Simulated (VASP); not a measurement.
# Gap, carriers and strain in Ta2PdSe6 (C2/m), part 2 of 3

Aim: the gap of Ta2PdSe6, the masses at its band edges and their response to strain. The start is a computed cell from the Materials Project.

VASP 6.6.1, plane waves and PAW; the level of theory is named at each step.

So far: The starting structure; Relaxation of the atoms.

### Step 3. Bands on a dense mesh

Level of this step: LDA; plane waves and PAW (Ta_pv, Pd, Se) (VASP).

A dense even mesh and a path are solved together, since either alone can miss a band edge.

INCAR

```
SYSTEM = Ta2PdSe6
PREC = Accurate
ENCUT = 400
EDIFF = 1E-06
NELM = 100
ISMEAR = 0
SIGMA = 0.02
LREAL = .FALSE.
ALGO = Normal
GGA = CA
NBANDS = 56
LORBIT = 11
LWAVE = .FALSE.
LCHARG = .FALSE.
KPAR = 8
ISIF = 2
```

POSCAR

```
Ta2PdSe6
1.0
    6.5689680000     -1.6998340000      0.0000000000
    6.5689680000      1.6998340000      0.0000000000
   -5.0943160000      0.0000000000      9.4678490000
Ta Pd Se
2 1 6
Direct
    0.6773901196      0.6773901196      0.2895620283
    0.3226098804      0.3226098804      0.7104379717
    0.0000000000      0.0000000000      0.0000000000
    0.2112206589      0.2112206589      0.1307840231
    0.7887793411      0.7887793411      0.8692159769
    0.6676103896      0.6676103896      0.5381138066
    0.0111043825      0.0111043825      0.2343583461
    0.9888956175      0.9888956175      0.7656416539
    0.3323896104      0.3323896104      0.4618861934
```

KPOINTS

```
Automatic mesh
0
Gamma
12 12 4
0 0 0
```

KPOINTS_OPT

```
Line mode
24
Line-mode
Reciprocal
  0.00000000   0.00000000   0.50000000 X
  0.00000000   0.00000000   0.00000000 GAMMA

  0.00000000   0.00000000   0.00000000 GAMMA
  0.00000000  -0.50000000   0.00000000 Y

  0.00000000  -0.50000000   0.50000000 L
  0.00000000   0.00000000   0.00000000 GAMMA

  0.00000000   0.00000000   0.00000000 GAMMA
  0.50000000   0.50000000  -0.50000000 Z

  0.50000000   0.50000000   0.00000000 N
  0.00000000   0.00000000   0.00000000 GAMMA

  0.00000000   0.00000000   0.00000000 GAMMA
  0.50000000   0.00000000  -0.50000000 M

  0.50000000   0.00000000   0.00000000 R
  0.00000000   0.00000000   0.00000000 GAMMA
```

PAW data sets: Ta_pv, Pd and Se (LDA family, release 64).

Launch:

```sh
$ mpirun -np 8 vasp_std
```

The program printed:

```text
[banner, memory and clock lines left out]
running    8 mpi-ranks, on    1 nodes
 distrk:  each k-point on    1 cores,    8 groups
 distr:  one band on    1 cores,    1 groups

 POSCAR found type information on POSCAR TaPdSe
 POSCAR found :  3 types and       9 ions
 [... a notice as in an earlier step ...]

 LDA part: xc-table for (Slater(with rela. corr.)+CA(PZ))
 , standard interpolation
 POSCAR, INCAR and KPOINTS ok, starting setup
 FFT: planning ... GRIDC
 FFT: planning ... GRID_SOFT
 FFT: planning ... GRID
 WAVECAR not read
 entering main loop
       N       E                     dE             d eps       ncg     rms          rms(c)
DAV:   1     0.404951841113E+03    0.40495E+03   -0.26865E+04 19536   0.882E+02
DAV:   2    -0.390901412544E+02   -0.44404E+03   -0.42095E+03 21720   0.238E+02
DAV:   3    -0.660431903708E+02   -0.26953E+02   -0.26517E+02 22456   0.564E+01
DAV:   4    -0.664500088106E+02   -0.40682E+00   -0.40621E+00 21960   0.742E+00
DAV:   5    -0.664563459049E+02   -0.63371E-02   -0.63366E-02 22824   0.917E-01    0.239E+01
DAV:   6    -0.638183812532E+02    0.26380E+01   -0.84955E+00 20656   0.155E+01    0.112E+01
DAV:   7    -0.633739947429E+02    0.44439E+00   -0.24726E+00 19624   0.909E+00    0.637E+00
DAV:   8    -0.631917707350E+02    0.18222E+00   -0.39544E-01 21272   0.389E+00    0.977E-01
DAV:   9    -0.631881602606E+02    0.36105E-02   -0.52237E-02 21256   0.116E+00    0.482E-01
DAV:  10    -0.631854742423E+02    0.26860E-02   -0.86556E-03 21184   0.644E-01    0.263E-01
DAV:  11    -0.631851939686E+02    0.28027E-03   -0.34982E-03 21312   0.306E-01    0.813E-02
DAV:  12    -0.631851491983E+02    0.44770E-04   -0.48247E-04 20920   0.946E-02    0.594E-02
DAV:  13    -0.631851552669E+02   -0.60685E-05   -0.35093E-05 22400   0.291E-02    0.222E-02
DAV:  14    -0.631851524720E+02    0.27949E-05   -0.10497E-05 21352   0.190E-02    0.655E-03
DAV:  15    -0.631851526217E+02   -0.14978E-06   -0.14935E-06 13104   0.465E-03
   1 F= -.63185153E+02 E0= -.63184902E+02  d E =-.501940E-03
 Start KPOINTS_OPT (optional k-point list driver)
k-point batch [1-164\168]
       N       E                     dE             ncg
DAV:   1     0.367376383971E+04   -0.11896E+06    19664
DAV:   2    -0.690849141676E+05   -0.72759E+05    21952
DAV:   3    -0.734361531828E+05   -0.43512E+04    22392
DAV:   4    -0.735058092731E+05   -0.69656E+02    21352
DAV:   5    -0.735072308012E+05   -0.14215E+01    24624
DAV:   6    -0.735072690208E+05   -0.38220E-01    22528
DAV:   7    -0.735072709275E+05   -0.19067E-02    24472
DAV:   8    -0.735072709698E+05   -0.42348E-04    17440
DAV:   9    -0.735072709721E+05   -0.22626E-05    13352
DAV:  10    -0.735072709726E+05   -0.50972E-06    13112
k-point batch [165-168\168]
       N       E                     dE             ncg
DAV:   1     0.120233827804E+06   -0.25974E+03      464
DAV:   2     0.118409401336E+06   -0.18244E+04      528
DAV:   3     0.118303358890E+06   -0.10604E+03      552
DAV:   4     0.118301601632E+06   -0.17573E+01      504
DAV:   5     0.118301565213E+06   -0.36419E-01      584
DAV:   6     0.118301564095E+06   -0.11184E-02      552
DAV:   7     0.118301564042E+06   -0.52943E-04      608
DAV:   8     0.118301564041E+06   -0.11719E-05      424
DAV:   9     0.118301564041E+06   -0.42666E-07      328
```

Elapsed: 4.8 min, on 8 MPI ranks of Intel Xeon 6975P-C (Granite Rapids), shared host; peak memory 13 GiB; 38 min of CPU time.

From OUTCAR (step 3):

```text
The static configuration has the point symmetry C_2h.

 Found    164 irreducible k-points:

   k-points           NKPTS =    164   k-points in BZ     NKDIM =    164   number of bands    NBANDS=     56

   NELECT =      68.0000    total number of electrons

 E-fermi :   3.6682

 k-point     1 :       0.0000    0.0000    0.0000
  band No.  band energies     occupation
    ...
     30       2.3076      2.00000
     31       2.6039      2.00000
     32       3.0191      2.00000
     33       3.6559      1.61244
     34       3.6771      0.52791
     35       4.1036      0.00000
     36       5.0217      0.00000
     37       5.3601      0.00000
     38       5.5197      0.00000
     39       6.0840      0.00000
    ...

 k-point     2 :       0.0833    0.0000   -0.0000
  band No.  band energies     occupation
    ...
     30       2.3891      2.00000
     31       2.6526      2.00000
     32       3.0576      2.00000
     33       3.1739      2.00000
     34       3.5810      2.00000
     35       4.2594      0.00000
     36       5.0903      0.00000
     37       5.2666      0.00000
     38       5.7048      0.00000
     39       6.0842      0.00000
    ...

  Total       -2.2274807     -5.2608729     -5.7549687      0.0000000      0.0000000     -0.6562430
  in kB      -16.8787220    -39.8642329    -43.6082411      0.0000000      0.0000000     -4.9726772
  external PRESSURE =     -33.4503987 kB  Pullay stress =       0.0000000 kB

 POSITION                                       TOTAL-FORCE (eV/Angst)
 -----------------------------------------------------------------------------------
      7.42439      0.00000      2.74153        -0.005486      0.000000      0.030317
      0.61923      0.00000      6.72632         0.005486      0.000000     -0.030317
      0.00000      0.00000      0.00000         0.000000      0.000000      0.000000
      2.10875      0.00000      1.23824         0.028054      0.000000     -0.011959
      5.93487      0.00000      8.22961        -0.028054      0.000000      0.011959
      6.02970      0.00000      5.09478         0.003496      0.000000      0.023356
     -1.04801      0.00000      2.21887         0.001074      0.000000      0.007175
      9.09163      0.00000      7.24898        -0.001074      0.000000     -0.007175
      2.01392      0.00000      4.37307        -0.003496      0.000000     -0.023356
 -----------------------------------------------------------------------------------
    total drift:                               -0.000000      0.000000      0.000000

  FREE ENERGIE OF THE ION-ELECTRON SYSTEM (eV)
  ---------------------------------------------------
  free  energy   TOTEN  =       -63.1851526217 eV

  energy  without entropy=      -63.1846506813  energy(sigma->0) =      -63.18490165

 total charge
# of ion       s       p       d       tot
------------------------------------------
    1        0.301   6.172   2.312   8.785
    2        0.301   6.172   2.312   8.785
    3        0.469   0.546   8.524   9.538
    4        1.478   2.336   0.053   3.867
    5        1.478   2.336   0.053   3.867
    6        1.477   2.332   0.048   3.858
    7        1.480   2.317   0.053   3.850
    8        1.480   2.317   0.053   3.850
    9        1.477   2.332   0.048   3.858
--------------------------------------------------
tot          9.943  26.859  13.457  50.258

[... 5 parts as in an earlier step ...]

[... 7 further parts left out ...]
```

This step gave:

```
SCF cycles              : 15
bands                   : 56
irreducible k-points    : 164
free energy (TOTEN)     : -63.1852 eV
energy at zero smearing : -63.1849 eV
Fermi energy            : 3.668 eV
pressure                : -3.345 GPa
```

Electronic bands along the path, in eV, zero at the Fermi level; # counts the bands kept:

```tsv
point	#19	#20	#21	#22	#23	#24	#25	#26
X	-0.82	-0.68	-0.68	0.41	0.41	0.72	1.09	2.10
0.48 of the way	-1.01	-0.77	-0.27	0.15	0.62	0.96	1.24	2.17
Γ	-1.06	-0.65	-0.01	0.01	0.44	1.35	1.69	1.85
0.48 of the way	-1.35	-1.26	-0.86	-0.16	0.98	1.67	1.72	2.03
Y	-1.25	-1.21	-0.93	-0.66	-0.04	1.22	1.67	2.72
jump to L	-1.27	-1.21	-0.84	-0.63	0.02	1.24	1.70	2.76
0.48 of the way	-1.38	-1.34	-0.93	-0.18	1.08	1.67	1.78	1.87
Γ	-1.06	-0.65	-0.01	0.01	0.44	1.35	1.69	1.85
0.48 of the way	-1.33	-0.83	-0.06	-0.02	0.41	1.04	1.65	1.99
Z	-1.31	-1.11	-0.05	0.09	0.38	0.67	1.80	1.85
jump to N	-1.16	-0.85	-0.65	0.38	0.40	0.64	1.17	1.88
0.52 of the way	-1.13	-0.80	-0.29	0.02	0.57	0.91	1.23	2.05
Γ	-1.06	-0.65	-0.01	0.01	0.44	1.35	1.69	1.85
0.52 of the way	-1.38	-1.34	-0.93	-0.18	1.08	1.67	1.78	1.87
M	-1.27	-1.21	-0.84	-0.63	0.02	1.24	1.70	2.76
jump to R	-1.25	-1.21	-0.93	-0.66	-0.04	1.22	1.67	2.72
0.52 of the way	-1.35	-1.26	-0.86	-0.16	0.98	1.67	1.72	2.03
Γ	-1.06	-0.65	-0.01	0.01	0.44	1.35	1.69	1.85
```

Of the projections kept (Ta, Pd, Se), the largest for each band there; the rest of the weight can lie on other orbitals:

```tsv
point	#19	#20	#21	#22	#23	#24	#25	#26
X	Se 0.57	Se 0.90	Se 0.36	Ta 0.68	Ta 0.42	Se 0.86	Se 0.56	Ta 0.66
Γ	Se 0.65	Se 0.76	Ta 0.74	Se 0.65	Se 0.90	Se 0.53	Se 0.44	Ta 0.58
Y	Se 0.83	Se 0.72	Se 0.77	Pd 0.78	Ta 0.78	Ta 0.53	Se 0.43	Ta 0.84
L	Se 0.83	Se 0.46	Se 0.77	Pd 0.76	Ta 0.73	Ta 0.63	Se 0.49	Ta 0.88
Γ	Se 0.65	Se 0.76	Ta 0.74	Se 0.65	Se 0.90	Se 0.53	Se 0.44	Ta 0.58
Z	Ta 0.36	Se 0.73	Se 0.64	Ta 0.52	Se 0.87	Ta 0.58	Ta 0.65	Se 0.47
```

At -3.3 GPa the cell is away from the equilibrium volume of this level: left free, it would shrink.

[end of part 2 of 3]

[Lines on the potential files, build, host, timing and source positions are cut from VASP's logs without a mark.]

[Logs are printed without paths, hosts, clocks, repeated set-up lines and the standing remarks that a program may print on its own settings, such as how far it seeks lower states.]

[Hosts, paths, dates, database ids (printed as entryN), source tags and the programs' standing remarks are cut or masked in the printed files.]

[In band tables of VASP the shares of atoms and orbitals are scaled to a sum of 1 inside the atoms' spheres.]

[Gaps and slopes under strain along one axis are those of the sampled path and mesh points; where strain splits equal valleys, another of them can be the edge.]
